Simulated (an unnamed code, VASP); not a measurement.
# BN: VASP beside the unnamed code

Aim: how closely do two programs agree when they are given the same cell, functional and k mesh? Of the first pair: The structure shown is the end of the unnamed-code relaxation below.

Program: the unnamed code. Level of theory: plane waves, with VASP 6.6.1 beside it; LDA. Results are calculated unless marked as measured.

### 1. Starting point

Symmetry: R3m, No. 160, trigonal system. The conventional cell has a = 2.455 Å, b = 2.455 Å, c = 6.232 Å, α = 90.00°, β = 90.00°, γ = 120.00°. B has 4 N at 1.51 to 1.55 Å nearest. N has 4 B at 1.51 to 1.55 Å nearest. Farther neighbours and most contacts between anions are not listed.

### 2. The unnamed code: relaxation, LDA

The unnamed code runs on its PAW soft_1 files.

This run makes the geometry at which the two programs are then compared.

input.yaml reads:

```yaml
crystal:
  lattice:
    - [0.0397613464, 1.7759889023, 1.7759889023]
    - [1.7759889023, 0.0397613464, 1.7759889023]
    - [1.7759889023, 1.7759889023, 0.0397613464]
  atoms:
    - { symbol: B, position: [0.0003023222, 0.0003023222, 0.0003023222] }
    - { symbol: "N", position: [0.2496976778, 0.2496976778, 0.2496976778] }
  conventional_axes: [[-1, 1, 0], [0, -1, 1], [1, 1, 1]]
kpoints:
  mp_grid: { grid: [12, 12, 12] }
hamiltonian:
  xc: lda
  pseudopotentials: { kind: paw, paw: { folder: soft_1 }, xc_functional: pbe }
scf:
  occupations: { method: fixed }
output:
  forces: true
  stress: true
  eigenvalues: true
relax:
  adjacent_minimum: "off"
  f_tol: 0.001
  max_steps: 60
  cell: { stress_tol: 0.01, fix: [a, b, gamma] }
```

Launch:

```console
$ dft run input.yaml --threads 4 --pin off --max-ram 10240MiB --backend cpu --events-out ev --progress --plain --runs-dir out
```

Numbers of over 12 decimals in the logs are rounded to 6 here.

What it wrote:

```text
Engine: dft, x86_64-unknown-linux-gnu
Pseudopotentials: kind: paw
Pseudopotential: B, paw, valence charge 3, recommended cutoff 420 eV (normal), soft_1/B.paw
Pseudopotential: N, paw, valence charge 5, recommended cutoff 420 eV (normal), soft_1/N.paw
Functional definition: SPW92
  exchange = slater_x
  correlation = pw_c
Crystal: 2 atoms, lattice volume = 10.827 Å³
Basis set: ecut = 420 eV, 193 PW (Γ)
Bands: 8, of which v1, the nominal top of the filled ones, is band 4 counted from 1 (3 counted from 0)
Symmetry: 6 space group operations
Space group: R3m (ITA 160), of the structure as read, at distance tolerance 2.2e-5 Å
k-points: 189 of 1728 (time reversal used)
Non-local potential: B, projectors of the file, l = 0: 2, l = 1: 2, l = 2: 1
Non-local potential: N, projectors of the file, l = 0: 2, l = 1: 2, l = 2: 1
PAW form: soft (Blöchl's): semilocal exchange-correlation on the pseudo side does not see the compensation charge
PAW frozen core: B, regenerated for the run's functional, and the local potential with it (the file was generated under x = pbe(κ = 0.804, μ = 0.219515), c = pbe(β = 0.066725))
PAW frozen core: N, regenerated for the run's functional, and the local potential with it (the file was generated under x = pbe(κ = 0.804, μ = 0.219515), c = pbe(β = 0.066725))
PAW one-centre angular grid: B, 110 points (default); XC on 64 Gauss nodes
PAW one-centre angular grid: N, 110 points (default); XC on 64 Gauss nodes
Initial density: superposition of atomic densities (chi_scale 0.1, normalization cell, long waves kept (reshape's long-wave potential 0.00 eV rms))
Initial wavefunctions: pseudopotential atomic-orbital guess
Functional: x = slater, c = lda
SCF iter   1: F=—  HF=-527.282750 eV  |F-HF|=—  |Δ(HF+E_count)|=         —  Δρ=1.64e-1  dr2=2.26e0  ethr=3.10e-3  ⟨swp⟩=3.9  Hψ=8581  notcnv=0  defer=303
preconditioner: auto → none  [insulator: Δε(μ)=5.983 eV  Ē_g=21.534 eV  n_scr=0 (ndim 8)  ℏωp=31.9 eV  f_vac=0.000  ε∞_Penn≈3.2]
SCF iter   2: F=—  HF=-526.482366 eV  |F-HF|=—  |Δ(HF+E_count)|=   8.00e-1  Δρ=6.71e-2  dr2=2.69e-1  ethr=3.10e-3  ⟨swp⟩=2.1  Hψ=4442  notcnv=0  defer=45
SCF iter   3: F=—  HF=-526.403850 eV  |F-HF|=—  |Δ(HF+E_count)|=   7.85e-2  Δρ=2.25e-2  dr2=3.23e-2  ethr=3.10e-3  ⟨swp⟩=3.0  Hψ=2654  notcnv=0  defer=330
SCF iter   4: F=—  HF=-526.394225 eV  |F-HF|=—  |Δ(HF+E_count)|=   9.62e-3  Δρ=2.94e-3  dr2=3.00e-4  ethr=4.04e-4  ⟨swp⟩=3.1  Hψ=2671  notcnv=0  defer=370
SCF iter   5: F=—  HF=-526.394216 eV  |F-HF|=—  |Δ(HF+E_count)|=   8.79e-6  Δρ=1.54e-4  dr2=1.00e-6  ethr=3.75e-6  ⟨swp⟩=2.9  Hψ=2326  notcnv=0  defer=375
SCF iter   6: F=—  HF=-526.394216 eV  |F-HF|=—  |Δ(HF+E_count)|=   3.58e-7  Δρ=1.61e-5  dr2=6.40e-9  ethr=1.25e-9  ⟨swp⟩=5.7  Hψ=7856  notcnv=0
SCF iter   7: F=-526.394216 eV  HF=-526.394216 eV  |F-HF|=4.07e-11  |Δ(HF+E_count)|=  2.19e-10  Δρ=1.05e-6  dr2=6.53e-11  ethr=8.00e-11  ⟨swp⟩=2.0  Hψ=4563  notcnv=0
SCF 1 converged in 7 iterations: F = -526.394216 eV  dr2 = 6.53e-11
  greatest PAW one-centre occupation: 0.790 electrons in one spin orbital (limit 2), on the N atom at site 1 (counted from 0), in its partial waves of l = 0
relax step   1: F+E_penalty+E_count = -526.39421646 eV  Δ(F+E_penalty+E_count) = +0.000e0 eV  max|allowed force component| = 3.839e-2 eV/Å  Δτ_max = 0.0000 Å  P = +26.205 GPa  Ω = 10.827 Å³  fix = [a, b, gamma]  reactions: a +38.400, b +38.400 GPa  (7 SCF iters, dr2 threshold 1.00e-7 eV, accepted)
[...]
relax step   2: F+E_penalty+E_count = -526.39430925 eV  Δ(F+E_penalty+E_count) = -9.279e-5 eV  max|allowed force component| = 1.575e-2 eV/Å  Δτ_max = 0.0008 Å  P = +25.477 GPa  Ω = 10.843 Å³  energy of the carried Pulay correction = -8.015e-5 eV  fix = [a, b, gamma]  reactions: a +38.119, b +38.119 GPa  (4 SCF iters, dr2 threshold 2.00e-7 eV, accepted)
[...]
relax step   3: F+E_penalty+E_count = -526.39430568 eV  Δ(F+E_penalty+E_count) = +3.572e-6 eV  max|allowed force component| = 5.233e-3 eV/Å  Δτ_max = 0.0004 Å  P = +25.314 GPa  Ω = 10.846 Å³  energy of the carried Pulay correction = -9.719e-5 eV  fix = [a, b, gamma]  reactions: a +38.042, b +38.042 GPa  (3 SCF iters, dr2 threshold 9.26e-8 eV, accepted)
[...]
relax step   4: F+E_penalty+E_count = -526.39431440 eV  Δ(F+E_penalty+E_count) = -8.718e-6 eV  max|allowed force component| = 8.624e-5 eV/Å  Δτ_max = 0.0002 Å  P = +25.359 GPa  Ω = 10.845 Å³  energy of the carried Pulay correction = -9.058e-5 eV  fix = [a, b, gamma]  reactions: a +38.038, b +38.038 GPa  (3 SCF iters, dr2 threshold 5.09e-8 eV, accepted)
[...]
relax step   5: F+E_penalty+E_count = -526.39440568 eV  Δ(F+E_penalty+E_count) = -9.129e-5 eV  max|allowed force component| = 1.555e-4 eV/Å  Δτ_max = 0.0000 Å  P = +25.375 GPa  Ω = 10.845 Å³  fix = [a, b, gamma]  reactions: a +38.038, b +38.038 GPa  stress off target by 4.94e-2 GPa on what of the cell is left free  SCF on the basis re-selected at this cell (its energy is not comparable with the rows above)  (5 SCF iters)
[...]
relax step   6: F+E_penalty+E_count = -526.39440332 eV  Δ(F+E_penalty+E_count) = +2.363e-6 eV  max|allowed force component| = 2.535e-5 eV/Å  Δτ_max = 0.0000 Å  P = +25.356 GPa  Ω = 10.846 Å³  energy of the carried Pulay correction = -2.437e-6 eV  fix = [a, b, gamma]  reactions: a +38.033, b +38.033 GPa  (2 SCF iters, dr2 threshold 6.09e-9 eV, accepted)
[...]
relax step   7: F+E_penalty+E_count = -526.39440448 eV  Δ(F+E_penalty+E_count) = -1.164e-6 eV  max|allowed force component| = 3.391e-6 eV/Å  Δτ_max = 0.0000 Å  P = +25.356 GPa  Ω = 10.846 Å³  fix = [a, b, gamma]  reactions: a +38.033, b +38.033 GPa  stress off target by 6.36e-4 GPa on what of the cell is left free  SCF on the basis re-selected at this cell (its energy is not comparable with the rows above)  (5 SCF iters)
basis re-selected at this cell: Δ(F+E_penalty+E_count) = -1.164e-6 eV, ΔP = -0.000 GPa vs the last step (what re-selecting the basis moved, of the pressure what is left beyond the Pulay correction that the steps carried, after the strain that the cell walked since its last selection, with what the two solves' SCF thresholds leave and, on support functions, any second-order correction that the steps lacked; it is no m [...]
SCF converged after 5 iterations
Free energy (F): -526.394404 eV
Harris-Foulkes:  -526.394404 eV  (|F-HF|=2.27e-13)
Internal energy: -526.394404 eV  (E = F + TS)
E sigma→0 (E₀):  -526.394404 eV
Fermi energy:    12.432873 eV
--- Per-component energies (eV) ---
  E_band       = 32.523039
  E_kinetic    = 188.463367
  E_local      = -151.467192  (includes V_loc(G=0)·N_el)
  E_nonlocal   = 44.500208
  E_hartree    = 46.422875
  E_xc         = -93.655559
  E_vxc        = -116.315531  (∫ρ·V_xc dr)
  E_paw        = -192.140730  (= ΣΔE_a)
  E_vpaw       = -25.504499  (= ΣTr[D̂ρ^β])
  E_aug_tail   = 0.000936  (compensation charges beyond the density's cutoff)
  E_ewald      = -368.644187
  E_core_change = 0.125878  (= ΣΔE_core)
  E_smearing   = -0.000000  (= −TS)
  E_closure    = -0.000000  (closes the sum)
  Σ components = -526.394404   (vs F -526.394404, Δ=0.00e0)
--- Forces (eV/Å), atoms counted from 1 ---
  atom   1  B     -0.00000344    -0.00000344    -0.00000344
  atom   2  N      0.00000334     0.00000334     0.00000334
  max |Σ_I F_I| component: 9.34e-8 eV/Å
--- Stress (GPa, compression-positive) ---
       25.355710     -12.677537     -12.677537
      -12.677537      25.355710     -12.677537
      -12.677537     -12.677537      25.355710
  P = ⅓ Tr σ = 25.3557 GPa (253.557 kbar)
--- Band table (eV; the first three rows and the last of 189) ---
  k-point 0: bands = ["-8.7466", "12.1226", "12.4329", "12.4329", "20.6029", "21.7453", "21.7453", "24.3767"]
  k-point 1: bands = ["-8.5620", "11.4514", "11.9673", "12.2167", "20.8924", "22.0158", "22.0496", "24.9038"]
  k-point 2: bands = ["-8.0137", "9.2729", "11.4733", "11.6951", "21.5515", "22.5448", "22.7357", "26.0808"]
  k-point 188: bands = ["-4.3743", "0.6998", "10.5285", "10.5285", "23.6851", "23.6851", "24.3697", "28.1659"]
--- Relaxed structure (5 steps of the walk, 5 accepted, 2 SCFs on fresh bases) ---
  F+E_penalty+E_count = -526.39440448 eV   max|allowed force component| = 3.391e-6 eV/Å   (the final SCF, on the basis selected at the relaxed cell)
  cell:  # Å, volume = 10.8456 Å³
    - [0.041791, 1.778018, 1.778018]
    - [1.778018, 0.041791, 1.778018]
    - [1.778018, 1.778018, 0.041791]
  atoms:
    - { symbol: B, position: [0.000512838, 0.000512838, 0.000512838] }
    - { symbol: N, position: [0.249487, 0.249487, 0.249487] }
```

It took 14 s on 4 threads of AMD EPYC (Zen 3), shared host; peak memory 0.33 GiB.

The column dr2 measures how far the density is from self-consistency, as an energy; F and HF (Harris–Foulkes) agree once it is small.

### 3. VASP: single point, LDA, cell relaxed in part, pair 1

The same cell, functional (in two slightly different forms) and mesh now go to VASP, with its own data sets.

Lines of VASP's logs that name or quote its potential files are left out.

INCAR reads:

```
SYSTEM = BN
PREC = Accurate
ENCUT = 600
EDIFF = 1E-06
NELM = 120
ISMEAR = 0
SIGMA = 0.01
LREAL = .FALSE.
ALGO = Normal
GGA = CA
NBANDS = 10
LORBIT = 11
LWAVE = .FALSE.
LCHARG = .FALSE.
ISIF = 2
LASPH = .TRUE.
GGA_COMPAT = .FALSE.
EFERMI = MIDGAP
```

POSCAR reads:

```
BN
1.0
    0.0417906765      1.7780182324      1.7780182324
    1.7780182324      0.0417906765      1.7780182324
    1.7780182324      1.7780182324      0.0417906765
B N
1 1
Direct
    0.0005128377      0.0005128377      0.0005128377
    0.2494871623      0.2494871623      0.2494871623
```

KPOINTS reads:

```
Automatic mesh
0
Gamma
12 12 12
0 0 0
```

The projector-augmented-wave data sets are B and N (LDA family, release 64).

Launch:

```console
$ mpirun -np 1 vasp_std
```

What it wrote:

```text
[banner, memory and clock lines left out]
running    1 mpi-ranks, on    1 nodes
 distrk:  each k-point on    1 cores,    1 groups
 distr:  one band on    1 cores,    1 groups

 POSCAR found type information on POSCAR B N
 POSCAR found :  2 types and       2 ions
 LDA part: xc-table for (Slater(with rela. corr.)+CA(PZ))
 , standard interpolation
 POSCAR, INCAR and KPOINTS ok, starting setup
 FFT: planning ... GRIDC
 FFT: planning ... GRID_SOFT
 FFT: planning ... GRID
 WAVECAR not read
 entering main loop
       N       E                     dE             d eps       ncg     rms          rms(c)
DAV:   1     0.103932421689E+02    0.10393E+02   -0.55623E+03  3916   0.888E+02
DAV:   2    -0.201771804423E+02   -0.30570E+02   -0.29426E+02  4546   0.171E+02
DAV:   3    -0.206385185167E+02   -0.46134E+00   -0.46055E+00  4454   0.181E+01
DAV:   4    -0.206390137337E+02   -0.49522E-03   -0.49521E-03  4100   0.721E-01
DAV:   5    -0.206390141529E+02   -0.41926E-06   -0.41927E-06  4290   0.208E-02    0.699E+00
DAV:   6    -0.195105431297E+02    0.11285E+01   -0.32982E+00  3838   0.116E+01    0.336E+00
DAV:   7    -0.193671839368E+02    0.14336E+00   -0.13267E-01  4262   0.309E+00    0.186E+00
DAV:   8    -0.193332570232E+02    0.33927E-01   -0.53919E-02  4340   0.169E+00    0.216E-01
DAV:   9    -0.193331078022E+02    0.14922E-03   -0.85063E-04  4126   0.292E-01    0.864E-02
DAV:  10    -0.193330925903E+02    0.15212E-04   -0.42862E-05  4322   0.667E-02    0.144E-02
DAV:  11    -0.193330929303E+02   -0.33992E-06   -0.13536E-06  2796   0.927E-03
   1 F= -.19333093E+02 E0= -.19333093E+02  d E =0.000000E+00
```

From OUTCAR (step 3):

```text
ion  position               nearest neighbor table
   1  0.001  0.001  0.001-   2 1.51   2 1.51   2 1.51   2 1.55
   2  0.249  0.249  0.249-   1 1.51   1 1.51   1 1.51   1 1.55

  LATTYP: Found a trigonal (rhomboedric) cell.
 ALAT       =     2.5148447527
 COS(alpha) =     0.5233595137

 Subroutine GETGRP returns: Found  6 space group operations
 (whereof  6 operations were pure point group operations)

The static configuration has the point symmetry C_3v.

 Found    189 irreducible k-points:

   k-points           NKPTS =    189   k-points in BZ     NKDIM =    189   number of bands    NBANDS=     10

   dimension x,y,z NGX =    20 NGY =   20 NGZ =   20
   dimension x,y,z NGXF=    40 NGYF=   40 NGZF=   40

   ENCUT  =  600.0 eV  44.10 Ry    6.64 a.u.   5.02  5.02  5.02*2*pi/ulx,y,z

   NELECT =       8.0000    total number of electrons

 k-points in reciprocal lattice and weights: Automatic mesh
   0.00000000  0.00000000  0.00000000       0.001
   0.08333333  0.00000000  0.00000000       0.003
   0.16666667  0.00000000  0.00000000       0.003
   0.25000000  0.00000000  0.00000000       0.003
   0.33333333  0.00000000 -0.00000000       0.003
   0.41666667  0.00000000  0.00000000       0.003
   0.50000000  0.00000000  0.00000000       0.002
   0.08333333  0.08333333 -0.00000000       0.003
   0.16666667  0.08333333 -0.00000000       0.007
[...]
-0.41666667  0.50000000  0.41666667       0.003
   0.50000000  0.50000000  0.50000000       0.001

 average (electrostatic) potential at core
       1 -28.3822       2 -59.0994

 E-fermi :  10.7461

 k-point     1 :       0.0000    0.0000    0.0000
  band No.  band energies     occupation
      1     -12.5774      2.00000
      2       8.2849      2.00000
      3       8.5958      2.00000
      4       8.5958      2.00000
      5      16.7593      0.00000
      6      17.9008      0.00000
      7      17.9008      0.00000
      8      20.5709      0.00000
      9      34.6148      0.00000
    ...

 k-point     2 :       0.0833    0.0000    0.0000
  band No.  band energies     occupation
      1     -12.3931      2.00000
      2       7.6144      2.00000
      3       8.1307      2.00000
      4       8.3796      2.00000
      5      17.0506      0.00000
      6      18.1740      0.00000
      7      18.2060      0.00000
      8      21.0940      0.00000
      9      33.9979      0.00000
    ...

 k-point     3 :       0.1667    0.0000    0.0000
  band No.  band energies     occupation
      1     -11.8457      2.00000
      2       5.4351      2.00000
      3       7.6367      2.00000
      4       7.8580      2.00000
      5      17.7134      0.00000
      6      18.7064      0.00000
      7      18.8935      0.00000
      8      22.2633      0.00000
      9      32.5930      0.00000
    ...

  Total        1.8043612      1.8043612      1.8043612     -0.8635351     -0.8635351     -0.8635351
  in kB      266.5511058    266.5511058    266.5511058   -127.5665997   -127.5665997   -127.5665997
  external PRESSURE =     266.5511058 kB  Pullay stress =       0.0000000 kB

  energy-cutoff  :      600.00
  volume of cell :       10.85
      direct lattice vectors                 reciprocal lattice vectors
     0.041790676  1.778018232  1.778018232    -0.291325733  0.284635636  0.284635636
     1.778018232  0.041790676  1.778018232     0.284635636 -0.291325733  0.284635636
     1.778018232  1.778018232  0.041790676     0.284635636  0.284635636 -0.291325733

 POSITION                                       TOTAL-FORCE (eV/Angst)
 -----------------------------------------------------------------------------------
      0.00185      0.00185      0.00185         0.006438      0.006438      0.006438
      0.89761      0.89761      0.89761        -0.006438     -0.006438     -0.006438
 -----------------------------------------------------------------------------------
    total drift:                               -0.000166     -0.000166     -0.000165

  FREE ENERGIE OF THE ION-ELECTRON SYSTEM (eV)
  ---------------------------------------------------
  free  energy   TOTEN  =       -19.3330929303 eV

  energy  without entropy=      -19.3330929303  energy(sigma->0) =      -19.33309293

 total charge
# of ion       s       p       d       tot
------------------------------------------
    1        0.705   1.497   0.000   2.202
    2        1.208   2.816   0.000   4.024
--------------------------------------------------
tot          1.913   4.313   0.000   6.225

[... 3 further parts left out ...]
```

The run ends at a pressure of 26.66 GPa, with forces up to 0.011 eV/Å.

### 4. Differences

Known differences besides the potentials themselves: the two LDA forms differ slightly; fixed occupations in the unnamed code, narrow Gaussian smearing in VASP; the cutoff is 420 eV in the unnamed code and 600 eV in VASP; VASP's log shows a relativistic correction to its local exchange, the unnamed code's none; the unnamed code's pressure holds a Pulay correction, VASP's none. Total energies have different zeros and are not compared.

Both answers:

```tsv
quantity	unnamed code	VASP	difference
pressure (GPa)	25.36	26.66	-1.30
gap on the k mesh (eV)	4.314	4.301	+0.013
```

The largest component of a force difference here is 6 meV/Å. A gap on the mesh is an upper bound, since the band edges may lie between its points.

### 5. The unnamed code: relaxation, LDA

The two programs are compared at the cell with which this relaxation starts, whose forces are those of its first step. The cell compared in this pair holds 10.62 Å³, against 10.85 Å³ for the pair before.

The structure compared here is the start of the unnamed-code relaxation; VASP solves that cell, so the two are compared at the walk's first step.

input.yaml, the sections that differ from step 2:

```yaml
crystal:
  lattice:
    - [0.0537235119, 1.7720518147, 1.7720518147]
    - [1.7720518147, 0.0537235119, 1.7720518147]
    - [1.7720518147, 1.7720518147, 0.0537235119]
  atoms:
    - { symbol: B, position: [0.0005128377, 0.0005128377, 0.0005128377] }
    - { symbol: "N", position: [0.2494871623, 0.2494871623, 0.2494871623] }
  conventional_axes: [[-1, 1, 0], [0, -1, 1], [1, 1, 1]]
# kpoints, hamiltonian, scf, output, relax: as in step 2
```

Launch:

```console
$ dft run input.yaml --threads 4 --pin off --max-ram 10240MiB --backend cpu --events-out ev --progress --plain --runs-dir out
```

What it wrote:

```text
[...]
Crystal: 2 atoms, lattice volume = 10.623 Å³
Basis set: ecut = 420 eV, 193 PW (Γ)
Bands: 8, of which v1, the nominal top of the filled ones, is band 4 counted from 1 (3 counted from 0)
Symmetry: 6 space group operations
[...]
k-points: 189 of 1728 (time reversal used)
[...]
--- Band table (eV; the first three rows and the last of 189) ---
[...]
--- Relaxed structure (5 steps of the walk, 5 accepted, 2 SCFs on fresh bases) ---
[...]
cell:  # Å, volume = 10.6413 Å³
    - [0.055774, 1.774102, 1.774102]
    - [1.774102, 0.055774, 1.774102]
    - [1.774102, 1.774102, 0.055774]
  atoms:
    - { symbol: B, position: [0.000765735, 0.000765735, 0.000765735] }
    - { symbol: N, position: [0.249234, 0.249234, 0.249234] }
[key lines of the parts left out:]
SCF converged after 5 iterations
Free energy (F): -526.331271 eV
Fermi energy:    12.813583 eV
P = ⅓ Tr σ = 35.3731 GPa (353.731 kbar)
```

It took 14 s on 4 threads of AMD EPYC (Zen 3), shared host; peak memory 0.33 GiB.

(Part 1 of 2 ends here.)

[Lines on the potential files, build, host, timing and source positions are cut from VASP's logs without a mark.]

[Logs are printed without paths, hosts, clocks, repeated set-up lines and the standing remarks that a program may print on its own settings, such as how far it seeks lower states.]

[Hosts, paths, dates, database ids (printed as entryN), source tags and the programs' standing remarks are cut or masked in the printed files.]

[VASP runs that did not converge can be left out without a line of their own.]
